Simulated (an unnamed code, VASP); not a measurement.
# LiPb in two plane-wave programs

Wanted: the spread between two codes on one cell, functional and k mesh. The cell is taken from a series of runs on this material, whose earlier steps may have relaxed, scaled, displaced or heated it; both programs get it as it stands.

Method: plane waves, with VASP 6.6.1 beside it; PBEsol, in the unnamed code.

**1. Starting point**

The structure is cubic, space group Pm-3m (No. 221). Conventional cell: a = 3.514 Å, b = 3.514 Å, c = 3.514 Å, α = 90.00°, β = 90.00°, γ = 90.00°. Li has 8 Pb at 3.04 Å nearest. Nearest to Pb lie 8 Li at 3.04 Å. Farther neighbours are not listed.

As a file:

```cif
data_structure
_symmetry_space_group_name_H-M 'Pm-3m'
_symmetry_Int_Tables_number 221
_cell_length_a 3.5138
_cell_length_b 3.5138
_cell_length_c 3.5138
_cell_angle_alpha 90.000
_cell_angle_beta 90.000
_cell_angle_gamma 90.000
_cell_volume 43.39
loop_
_atom_site_label
_atom_site_type_symbol
_atom_site_symmetry_multiplicity
_atom_site_Wyckoff_symbol
_atom_site_fract_x
_atom_site_fract_y
_atom_site_fract_z
_atom_site_occupancy
Li1 Li 1 b 0.50000 0.50000 0.50000 1
Pb1 Pb 1 a 0.00000 0.00000 0.00000 1
```

**2. VASP: zone-centre phonons, PBEsol**

Second derivatives magnify differences that forces hide, and they need a tight electronic threshold.

Lines of VASP's logs that name or quote its potential files are left out.

File INCAR:

```
SYSTEM = LiPb
PREC = Accurate
ENCUT = 750
EDIFF = 1E-08
NELM = 120
ISMEAR = 1
SIGMA = 0.15
LREAL = .FALSE.
ALGO = Normal
GGA = PS
NBANDS = 14
LORBIT = 11
LWAVE = .FALSE.
LCHARG = .FALSE.
ISIF = 2
IBRION = 8
LASPH = .TRUE.
GGA_COMPAT = .FALSE.
KPAR = 2
```

File POSCAR:

```
LiPb
1.0
    3.5138236114      0.0000000000      0.0000000000
    0.0000000000      3.5138236114      0.0000000000
    0.0000000000      0.0000000000      3.5138236114
Li Pb
1 1
Direct
    0.5000000000      0.5000000000      0.5000000000
    0.0000000000      0.0000000000      0.0000000000
```

File KPOINTS:

```
Automatic mesh
0
Gamma
12 12 12
0 0 0
```

PAW data sets: Li_sv and Pb_d (PBE family, release 64).

On the command line:

```
$ mpirun -np 2 vasp_std
```

Numbers of over 12 decimals in the logs are rounded to 6 here.

The program printed:

```text
[banner, memory and clock lines left out]
running    2 mpi-ranks, on    1 nodes
 distrk:  each k-point on    1 cores,    2 groups
 distr:  one band on    1 cores,    1 groups

 POSCAR found type information on POSCAR LiPb
 POSCAR found :  2 types and       2 ions
|                                                                             |
|               ----> ADVICE to this user running VASP <----                  |
|                                                                             |
|     You enforced a specific xc type in the INCAR file but a different       |
|     [... a line on the potential file left out ...]
|     I HOPE YOU KNOW WHAT YOU ARE DOING!                                     |
|                                                                             |

 LDA part: xc-table for (Slater+PW92), standard interpolation
 POSCAR, INCAR and KPOINTS ok, starting setup
 FFT: planning ... GRIDC
 FFT: planning ... GRID_SOFT
 FFT: planning ... GRID
 WAVECAR not read
 entering main loop
       N       E                     dE             d eps       ncg     rms          rms(c)
DAV:   1     0.144884136885E+03    0.14488E+03   -0.98596E+03  2360   0.169E+03
DAV:   2     0.314046300391E+01   -0.14174E+03   -0.13738E+03  2490   0.379E+02
DAV:   3    -0.630910165995E+01   -0.94496E+01   -0.93274E+01  4454   0.896E+01
DAV:   4    -0.659336880237E+01   -0.28427E+00   -0.28296E+00  2974   0.117E+01
DAV:   5    -0.660818963784E+01   -0.14821E-01   -0.14813E-01  3666   0.241E+00    0.129E+00
DAV:   6    -0.655746106216E+01    0.50729E-01   -0.74077E-02  2946   0.451E+00    0.615E-01
DAV:   7    -0.654549927683E+01    0.11962E-01   -0.25463E-02  3132   0.233E+00    0.172E-01
DAV:   8    -0.654442643651E+01    0.10728E-02   -0.16409E-03  3486   0.601E-01    0.181E-02
DAV:   9    -0.654443721012E+01   -0.10774E-04   -0.17156E-04  2996   0.124E-01    0.162E-02
DAV:  10    -0.654443512472E+01    0.20854E-05   -0.53581E-06  3302   0.230E-02    0.686E-03
DAV:  11    -0.654443568315E+01   -0.55844E-06   -0.10912E-06  3082   0.160E-02    0.368E-04
DAV:  12    -0.654443567437E+01    0.87789E-08   -0.79278E-08  2954   0.209E-03
   1 F= -.65444357E+01 E0= -.65445175E+01  d E =0.245469E-03
 Linear response reoptimize wavefunctions to high precision
DAV:   1    -0.654443567142E+01    0.29490E-08   -0.26211E-09  3084   0.549E-04
DAV:   2    -0.654443567145E+01   -0.30013E-10   -0.50217E-11  1656   0.577E-05
 Linear response DOF=           2
 Linear response progress:
  Degree of freedom:   1/  2
       N       E                     dE             d eps       ncg     rms          rms(c)
RMM:   1    -0.161829637605E+00   -0.16183E+00    0.55619E+00  6915   0.174E+01
RMM:   2    -0.168982387292E+00   -0.71527E-02   -0.21952E-02 10853   0.944E-01    0.741E-02
RMM:   3    -0.168984273233E+00   -0.18859E-05   -0.14583E-03 11981   0.247E-01    0.398E-02
RMM:   4    -0.168922823118E+00    0.61450E-04   -0.27627E-04 12545   0.102E-01    0.638E-03
RMM:   5    -0.168982888633E+00   -0.60066E-04   -0.89081E-05 12871   0.417E-02    0.182E-03
RMM:   6    -0.169013332293E+00   -0.30444E-04   -0.52647E-05 12908   0.201E-02    0.133E-03
RMM:   7    -0.169103617430E+00   -0.90285E-04   -0.45060E-05 11955   0.159E-02    0.355E-04
RMM:   8    -0.169110357480E+00   -0.67400E-05   -0.41479E-05 12642   0.102E-02    0.108E-04
RMM:   9    -0.169110821732E+00   -0.46425E-06   -0.44712E-05 13226   0.774E-03    0.246E-05
RMM:  10    -0.169111058150E+00   -0.23642E-06   -0.47620E-05 13243   0.661E-03    0.255E-05
RMM:  11    -0.169110979116E+00    0.79034E-07   -0.51390E-05 13137   0.591E-03    0.358E-05
RMM:  12    -0.169113138449E+00   -0.21593E-05   -0.50195E-05 12435   0.548E-03    0.153E-05
RMM:  13    -0.169113115121E+00    0.23328E-07   -0.46223E-05 13066   0.509E-03    0.247E-05
RMM:  14    -0.169113219063E+00   -0.10394E-06   -0.44572E-05 13438   0.480E-03    0.408E-05
RMM:  15    -0.169113542938E+00   -0.32387E-06   -0.40542E-05 12898   0.455E-03    0.483E-05
RMM:  16    -0.169113279596E+00    0.26334E-06   -0.38293E-05 12123   0.434E-03    0.686E-05
RMM:  17    -0.169113590497E+00   -0.31090E-06   -0.35120E-05 12250   0.415E-03    0.738E-05
RMM:  18    -0.169113752165E+00   -0.16167E-06   -0.33722E-05 12735   0.396E-03    0.831E-05
RMM:  19    -0.169113854410E+00   -0.10224E-06   -0.30678E-05 11424   0.379E-03    0.918E-05
RMM:  20    -0.169114116700E+00   -0.26229E-06   -0.29104E-05 11969   0.364E-03    0.969E-05
RMM:  21    -0.169114344500E+00   -0.22780E-06   -0.26238E-05 12512   0.350E-03    0.101E-04
RMM:  22    -0.169114409560E+00   -0.65061E-07   -0.25214E-05  9742   0.336E-03    0.110E-04
RMM:  23    -0.169114580838E+00   -0.17128E-06   -0.22654E-05 12036   0.323E-03    0.115E-04
 first order change of Fermi-energy   0.14139E-03
 force on displaced ion       1 direction 1 :  -1.656   0.000   0.000
 Linear response progress:
  Degree of freedom:   2/  2
       N       E                     dE             d eps       ncg     rms          rms(c)
RMM:   1    -0.327922104718E+00   -0.32792E+00   -0.19918E-01  7636   0.529E+00
RMM:   2    -0.329194888863E+00   -0.12728E-02   -0.15880E-02  9679   0.104E+00    0.306E-02
RMM:   3    -0.329353361929E+00   -0.15847E-03   -0.18544E-03 10974   0.341E-01    0.163E-02
RMM:   4    -0.329285540112E+00    0.67822E-04   -0.19895E-04 11755   0.111E-01    0.354E-03
RMM:   5    -0.329291581660E+00   -0.60415E-05   -0.27757E-05 12358   0.380E-02    0.177E-03
RMM:   6    -0.329292847577E+00   -0.12659E-05   -0.49550E-06 12351   0.147E-02    0.582E-04
RMM:   7    -0.329288288267E+00    0.45593E-05   -0.13256E-06 12827   0.687E-03    0.198E-04
RMM:   8    -0.329283490708E+00    0.47976E-05   -0.40897E-07 12704   0.325E-03    0.488E-05
RMM:   9    -0.329282301027E+00    0.11897E-05   -0.12217E-07 13074   0.161E-03    0.199E-05
RMM:  10    -0.329281803375E+00    0.49765E-06   -0.28375E-08 12962   0.817E-04    0.799E-06
RMM:  11    -0.329281684698E+00    0.11868E-06    0.11254E-08 13274   0.439E-04    0.670E-06
RMM:  12    -0.329281530907E+00    0.15379E-06    0.53310E-08 12923   0.249E-04    0.891E-07
RMM:  13    -0.329281488671E+00    0.42236E-07    0.22247E-08 13587   0.142E-04    0.378E-07
RMM:  14    -0.329281468570E+00    0.20101E-07    0.21992E-08 13185   0.847E-05    0.290E-07
RMM:  15    -0.329281454904E+00    0.13665E-07    0.14052E-08 12417   0.562E-05    0.167E-07
RMM:  16    -0.329281452719E+00    0.21850E-08    0.10484E-08 11626   0.399E-05    0.437E-08
 first order change of Fermi-energy  -0.41450E-03
 force on displaced ion       2 direction 1 :  -1.627   0.000   0.000
 Linear response finished
```

Hardware: 2 MPI ranks of AMD EPYC 9R45 (Zen 5), shared host.

OUTCAR, selected parts (step 2):

```text
ion  position               nearest neighbor table
   1  0.500  0.500  0.500-   2 3.04   2 3.04   2 3.04   2 3.04   2 3.04   2 3.04   2 3.04   2 3.04

  LATTYP: Found a simple cubic cell.
 ALAT       =     3.5138236114

 Subroutine GETGRP returns: Found 48 space group operations
 (whereof 48 operations were pure point group operations)

The static configuration has the point symmetry O_h .

 Found     84 irreducible k-points:

   k-points           NKPTS =     84   k-points in BZ     NKDIM =     84   number of bands    NBANDS=     14

   dimension x,y,z NGX =    32 NGY =   32 NGZ =   32
   dimension x,y,z NGXF=    64 NGYF=   64 NGZF=   64

   ENCUT  =  750.0 eV  55.12 Ry    7.42 a.u.   7.85  7.85  7.85*2*pi/ulx,y,z

   NELECT =      17.0000    total number of electrons

 k-points in reciprocal lattice and weights: Automatic mesh
   0.00000000  0.00000000  0.00000000       0.001
   0.08333333  0.00000000  0.00000000       0.003
   0.16666667  0.00000000  0.00000000       0.003
   0.25000000  0.00000000  0.00000000       0.003
   0.33333333  0.00000000  0.00000000       0.003
   0.41666667  0.00000000  0.00000000       0.003
   0.50000000  0.00000000  0.00000000       0.002
   0.08333333  0.08333333  0.00000000       0.007
   0.16666667  0.08333333  0.00000000       0.014
[...]
0.50000000  0.50000000  0.41666667       0.003
   0.50000000  0.50000000  0.50000000       0.001

 average (electrostatic) potential at core
       1 -59.7138       2 -91.3501

  Total       -0.0053331     -0.0053331     -0.0053331     -0.0000000      0.0000000      0.0000000
  in kB       -0.1969487     -0.1969487     -0.1969487     -0.0000000      0.0000000      0.0000000
  external PRESSURE =      -0.1969487 kB  Pullay stress =       0.0000000 kB

  energy-cutoff  :      750.00
  volume of cell :       43.39
      direct lattice vectors                 reciprocal lattice vectors
     3.513823611  0.000000000  0.000000000     0.284590267  0.000000000  0.000000000
     0.000000000  3.513823611  0.000000000     0.000000000  0.284590267  0.000000000
     0.000000000  0.000000000  3.513823611     0.000000000  0.000000000  0.284590267

 POSITION                                       TOTAL-FORCE (eV/Angst)
 -----------------------------------------------------------------------------------
      1.75691      1.75691      1.75691         0.000000      0.000000      0.000000
      0.00000      0.00000      0.00000         0.000000      0.000000      0.000000
 -----------------------------------------------------------------------------------
    total drift:                                0.000000      0.000000      0.000000

 Eigenvectors and eigenvalues of the dynamical matrix
 ----------------------------------------------------

   1 f  =    7.722816 THz    48.523886 2PiTHz  257.605422 cm-1    31.938987 meV
             X         Y         Z           dx          dy          dz
      1.756912  1.756912  1.756912     0.000000   -0.983780   -0.000000
      0.000000  0.000000  0.000000     0.000000    0.179380    0.000000

   2 f  =    7.722816 THz    48.523886 2PiTHz  257.605422 cm-1    31.938987 meV
             X         Y         Z           dx          dy          dz
      1.756912  1.756912  1.756912     0.983780    0.000000    0.000000
      0.000000  0.000000  0.000000    -0.179380    0.000000    0.000000

   3 f  =    7.722816 THz    48.523886 2PiTHz  257.605422 cm-1    31.938987 meV
             X         Y         Z           dx          dy          dz
      1.756912  1.756912  1.756912     0.000000   -0.000000    0.983780
      0.000000  0.000000  0.000000     0.000000   -0.000000   -0.179380

   4 f/i=    0.011933 THz     0.074980 2PiTHz    0.398057 cm-1     0.049353 meV
             X         Y         Z           dx          dy          dz
      1.756912  1.756912  1.756912    -0.007748    0.178940   -0.009881
      0.000000  0.000000  0.000000    -0.042495    0.981367   -0.054190

   5 f/i=    0.011933 THz     0.074980 2PiTHz    0.398057 cm-1     0.049353 meV
             X         Y         Z           dx          dy          dz
      1.756912  1.756912  1.756912    -0.026113    0.008657    0.177258
      0.000000  0.000000  0.000000    -0.143211    0.047479    0.972142

   6 f/i=    0.011933 THz     0.074980 2PiTHz    0.398057 cm-1     0.049353 meV
             X         Y         Z           dx          dy          dz
      1.756912  1.756912  1.756912    -0.177300   -0.009095   -0.025675
      0.000000  0.000000  0.000000    -0.972372   -0.049881   -0.140808

 ELASTIC MODULI CONTR FROM IONIC RELAXATION (kBar)
 Direction    XX          YY          ZZ          XY          YZ          ZX
 --------------------------------------------------------------------------------
 XX           0.0000      0.0000      0.0000      0.0000      0.0000      0.0000
 YY           0.0000      0.0000      0.0000      0.0000      0.0000      0.0000
 ZZ           0.0000      0.0000      0.0000      0.0000      0.0000      0.0000
 XY           0.0000      0.0000      0.0000      0.0000      0.0000      0.0000
 YZ           0.0000      0.0000      0.0000      0.0000      0.0000      0.0000
 ZX           0.0000      0.0000      0.0000      0.0000      0.0000      0.0000
 --------------------------------------------------------------------------------
```

**3. The unnamed code: zone-centre phonons, PBEsol**

Unnamed-code runs on norm-conserving files, of PseudoDojo where its log says so.

The same cell, functional, mesh and smearing now go to the unnamed code, which takes its cutoff from its data sets.

File input.yaml:

```yaml
crystal:
  lattice:
    - [3.5138236114, 0.0, 0.0]
    - [0.0, 3.5138236114, 0.0]
    - [0.0, 0.0, 3.5138236114]
  atoms:
    - { symbol: Li, position: [0.5, 0.5, 0.5] }
    - { symbol: Pb, position: [0.0, 0.0, 0.0] }
kpoints:
  mp_grid: { grid: [12, 12, 12] }
hamiltonian:
  xc: pbesol
  pseudopotentials: { kind: nc, accuracy: standard }
scf:
  occupations: { method: methfessel_paxton, width: 0.15 }
output:
  eigenvalues: true
phonons:
  method: dfpt
```

On the command line:

```
$ dft run input.yaml --threads 4 --pin off --max-ram 7168MiB --backend cpu --events-out ev --progress --plain --runs-dir out
```

The program printed:

```text
Engine: dft, aarch64-unknown-linux-gnu
Pseudopotentials: kind: nc
Pseudopotential: Li, nc, valence charge 3, recommended cutoff 1006.821291 eV (normal), Li.nc.paw (PseudoDojo's, or run here from an input of PseudoDojo's; its table is named by hamiltonian.pseudopotentials.accuracy)
Pseudopotential: Pb, nc, valence charge 14, recommended cutoff 850 eV (normal), Pb.nc.paw (PseudoDojo's, or run here from an input of PseudoDojo's; its table is named by hamiltonian.pseudopotentials.accuracy)
Functional definition: PBEsol
  exchange = pbesol_x
  correlation = pbesol_c
Crystal: 2 atoms, lattice volume = 43.385 Å³
Basis set: ecut = 1006.821291 eV, 3119 PW (Γ), exchange–correlation on 80×80×80 points (8 copies of the dense FFT grid, shifted against one another)
Bands: 13, of which v1, the nominal top of the filled ones, is band 9 counted from 1 (8 counted from 0)
Symmetry: 48 space group operations
k-points: 196 of 1728 (irreducible under 8 space group operations, time reversal used)
Non-local potential: Li, projectors of the file, l = 0: 2, l = 1: 2
Non-local potential: Pb, projectors of the file, l = 0: 3, l = 1: 2, l = 2: 2, l = 3: 1
Initial density: superposition of atomic densities (chi_scale 0.1, normalization cell, long waves kept (reshape's long-wave potential 0.00 eV rms))
Initial wavefunctions: pseudopotential atomic-orbital guess
Functional: x = pbesol(κ = 0.804, μ = 0.123457), c = pbesol(β = 0.046)
SCF iter   1: F=—  HF=-2094.201917 eV  |F-HF|=—  |Δ(HF+E_count)|=         —  Δρ=2.79e-2  dr2=4.60e-1  ethr=3.10e-3  ⟨swp⟩=5.0  Hψ=14667  notcnv=0
preconditioner: auto → none  [metal: Δε(μ)=0.040 eV  Ē_g=17.002 eV  σ=0.150 eV  W_gap=0.22  n_scr=6 (ndim 8)  ℏωp=21.8 eV  f_vac=0.000  D(μ)=0.95/eV (n_scr^D=6)  sad-step TF]
SCF iter   2: F=—  HF=-2094.057427 eV  |F-HF|=—  |Δ(HF+E_count)|=   1.44e-1  S|Δr|=    0.00e0  Δρ=1.56e-2  dr2=1.79e-1  ethr=2.70e-3  ⟨swp⟩=1.5  Hψ=4236  notcnv=0  defer=34
SCF iter   3: F=—  HF=-2093.966659 eV  |F-HF|=—  |Δ(HF+E_count)|=   9.08e-2  S|Δr|=    0.00e0  Δρ=2.27e-3  dr2=4.82e-4  ethr=1.06e-3  ⟨swp⟩=3.5  Hψ=5278  notcnv=0  defer=51
SCF iter   4: F=—  HF=-2093.966597 eV  |F-HF|=—  |Δ(HF+E_count)|=   6.13e-5  S|Δr|=    0.00e0  Δρ=1.97e-4  dr2=7.60e-6  ethr=2.83e-6  ⟨swp⟩=2.3  Hψ=4696  notcnv=0  defer=68
SCF iter   5: F=—  HF=-2093.966599 eV  |F-HF|=—  |Δ(HF+E_count)|=   2.14e-6  S|Δr|=    0.00e0  Δρ=2.03e-5  dr2=5.57e-8  ethr=4.47e-8  ⟨swp⟩=2.3  Hψ=3254  notcnv=0  defer=68
SCF iter   6: F=—  HF=-2093.966596 eV  |F-HF|=—  |Δ(HF+E_count)|=   3.47e-6  S|Δr|=    0.00e0  Δρ=9.69e-7  dr2=1.74e-10  ethr=3.28e-10  ⟨swp⟩=2.6  Hψ=3908  notcnv=0  defer=73
SCF iter   7: F=-2093.966596 eV  HF=-2093.966596 eV  |F-HF|=0.00e0  |Δ(HF+E_count)|=  6.23e-11  S|Δr|=    0.00e0  Δρ=8.86e-8  dr2=2.40e-12  ethr=1.00e-12  ⟨swp⟩=9.1  Hψ=14856  notcnv=0
SCF 1 converged in 7 iterations: F = -2093.966596 eV  dr2 = 2.40e-12
DFPT response loops at Γ: preconditioner auto → Kerker (q_TF=auto, 2.334 Å⁻¹) (partly filled bands, converged f_vac=0.000); β = 1.00, the filter's whole step (`scf.mixing.beta` (0.50) is not read by the response loops under this deck's `scf.mixing.preconditioner`; to damp them name `kerker` or `kerker_dos`, under which they read `scf.mixing.beta`, and type it under 1.00, their step now; both keys bind the ground state too); Broyden in place of MSR1
SCF converged after 7 iterations
Stability not checked: this state was not tested for a lower state beside it, because cold or Methfessel-Paxton smearing, or corrected tetrahedra, fill the levels in a way that the test cannot read (fill_not_monotonic; see scf.lower_state_search)
Free energy (F): -2093.966596 eV
Harris-Foulkes:  -2093.966596 eV  (|F-HF|=0.00e0)
Internal energy: -2093.966815 eV  (E = F + TS)
E sigma→0 (E₀):  -2093.966651 eV
Entropy (-TS):   0.000219 eV (0.110 meV/atom)
Fermi energy:    8.682379 eV
--- Per-component energies (eV) ---
  E_band       = -134.573630
  E_kinetic    = 1078.446373
  E_local      = -1296.903324  (includes V_loc(G=0)·N_el)
  E_nonlocal   = -398.770780
  E_hartree    = 424.345876
  E_xc         = -571.266669
  E_vxc        = -366.037685  (∫ρ·V_xc dr)
  E_ewald      = -1329.818291
  E_smearing   = 0.000219  (= −TS)
  E_closure    = -0.000000  (closes the sum)
  Σ components = -2093.966596   (vs F -2093.966596, Δ=0.00e0)
--- Band table (eV; the first three rows and the last of 196) ---
  k-point 0: bands = [... 5 lower, -7.9765, -1.9718, 10.9463, 10.9463, 10.9463, 14.2639, 15.1500, 15.1500]
  k-point 1: bands = [... 5 lower, -7.9760, -1.9015, 10.1322, 11.0439, 11.0439, 14.4273, 15.2091, 15.9396]
  k-point 2: bands = [... 5 lower, -7.9747, -1.6941, 8.6450, 11.3316, 11.3316, 14.5134, 15.3861, 17.7320]
  k-point 195: bands = [... 5 lower, -7.8411, 2.9425, 8.0324, 8.0324, 8.0324, 11.1652, 11.1652, 11.1652]
--- Phonons (Γ-DFPT): 2 representative perturbations + reference, on 196 of 1728 k-points (Σ response iterations 7) ---
  k mesh reduced under 8 symmetry operations, with k and −k counted as one. Each operation leaves every solved perturbation unchanged. A smaller set is not used because it would not reduce the number of displacements times k-points to solve
  ASR residual: 1.008e-4 → 0.000e0 eV/Å²; symmetrization residual: 1.381e-6 eV/Å²
  ASR residual per site (eV/Å²): 3.45e-5 1.01e-4
  Γ frequencies (cm⁻¹): 0.00 0.00 0.00 257.06 257.06 257.06
  non-analytic LO–TO correction: not included (Born effective charges unavailable; polar crystals: no LO–TO splitting at Γ)
```

It took 17 s on 4 threads of Arm Neoverse V2, shared host; peak memory 1.2 GiB.

In the SCF lines HF is the Harris–Foulkes energy and dr2 the Hartree energy of the density residual, in eV; the loop may stop once dr2 is under the threshold and the program's other checks hold. Hψ counts applications of the Hamiltonian.

**4. Comparison**

Known differences besides the potentials themselves: the cutoff is 1006.82 eV in the unnamed code and 750 eV in VASP. Total energies have different zeros and are not compared.

Compared:

```
                  quantity  unnamed  VASP  difference
optical mode 1 to 3 (cm⁻¹)   257.1  257.6     -0.21 %
```

Modes are paired by rising frequency, not by their patterns, so a pair may set unlike modes beside each other; they are those without the splitting of longitudinal modes.

**5. Outcome**

```json
{"r.m.s. difference of the optical zone-centre modes, each program's sorted by frequency (zone-centre phonons, PBEsol)": "0.55 cm⁻¹"}
```

In words: The r.m.s. difference of the optical zone-centre modes, each program's sorted by frequency is 0.55 cm⁻¹ (zone-centre phonons, PBEsol). 1 further pair of this series is not shown here. How closely two codes agree says nothing of how well the functional describes the real material.

[Lines on the potential files, build, host, timing and source positions are cut from VASP's logs without a mark.]

[Logs are printed without paths, hosts, clocks, repeated set-up lines and the standing remarks that a program may print on its own settings, such as how far it seeks lower states.]

[Hosts, paths, dates, database ids (printed as entryN), source tags and the programs' standing remarks are cut or masked in the printed files.]

[VASP runs that did not converge can be left out without a line of their own.]
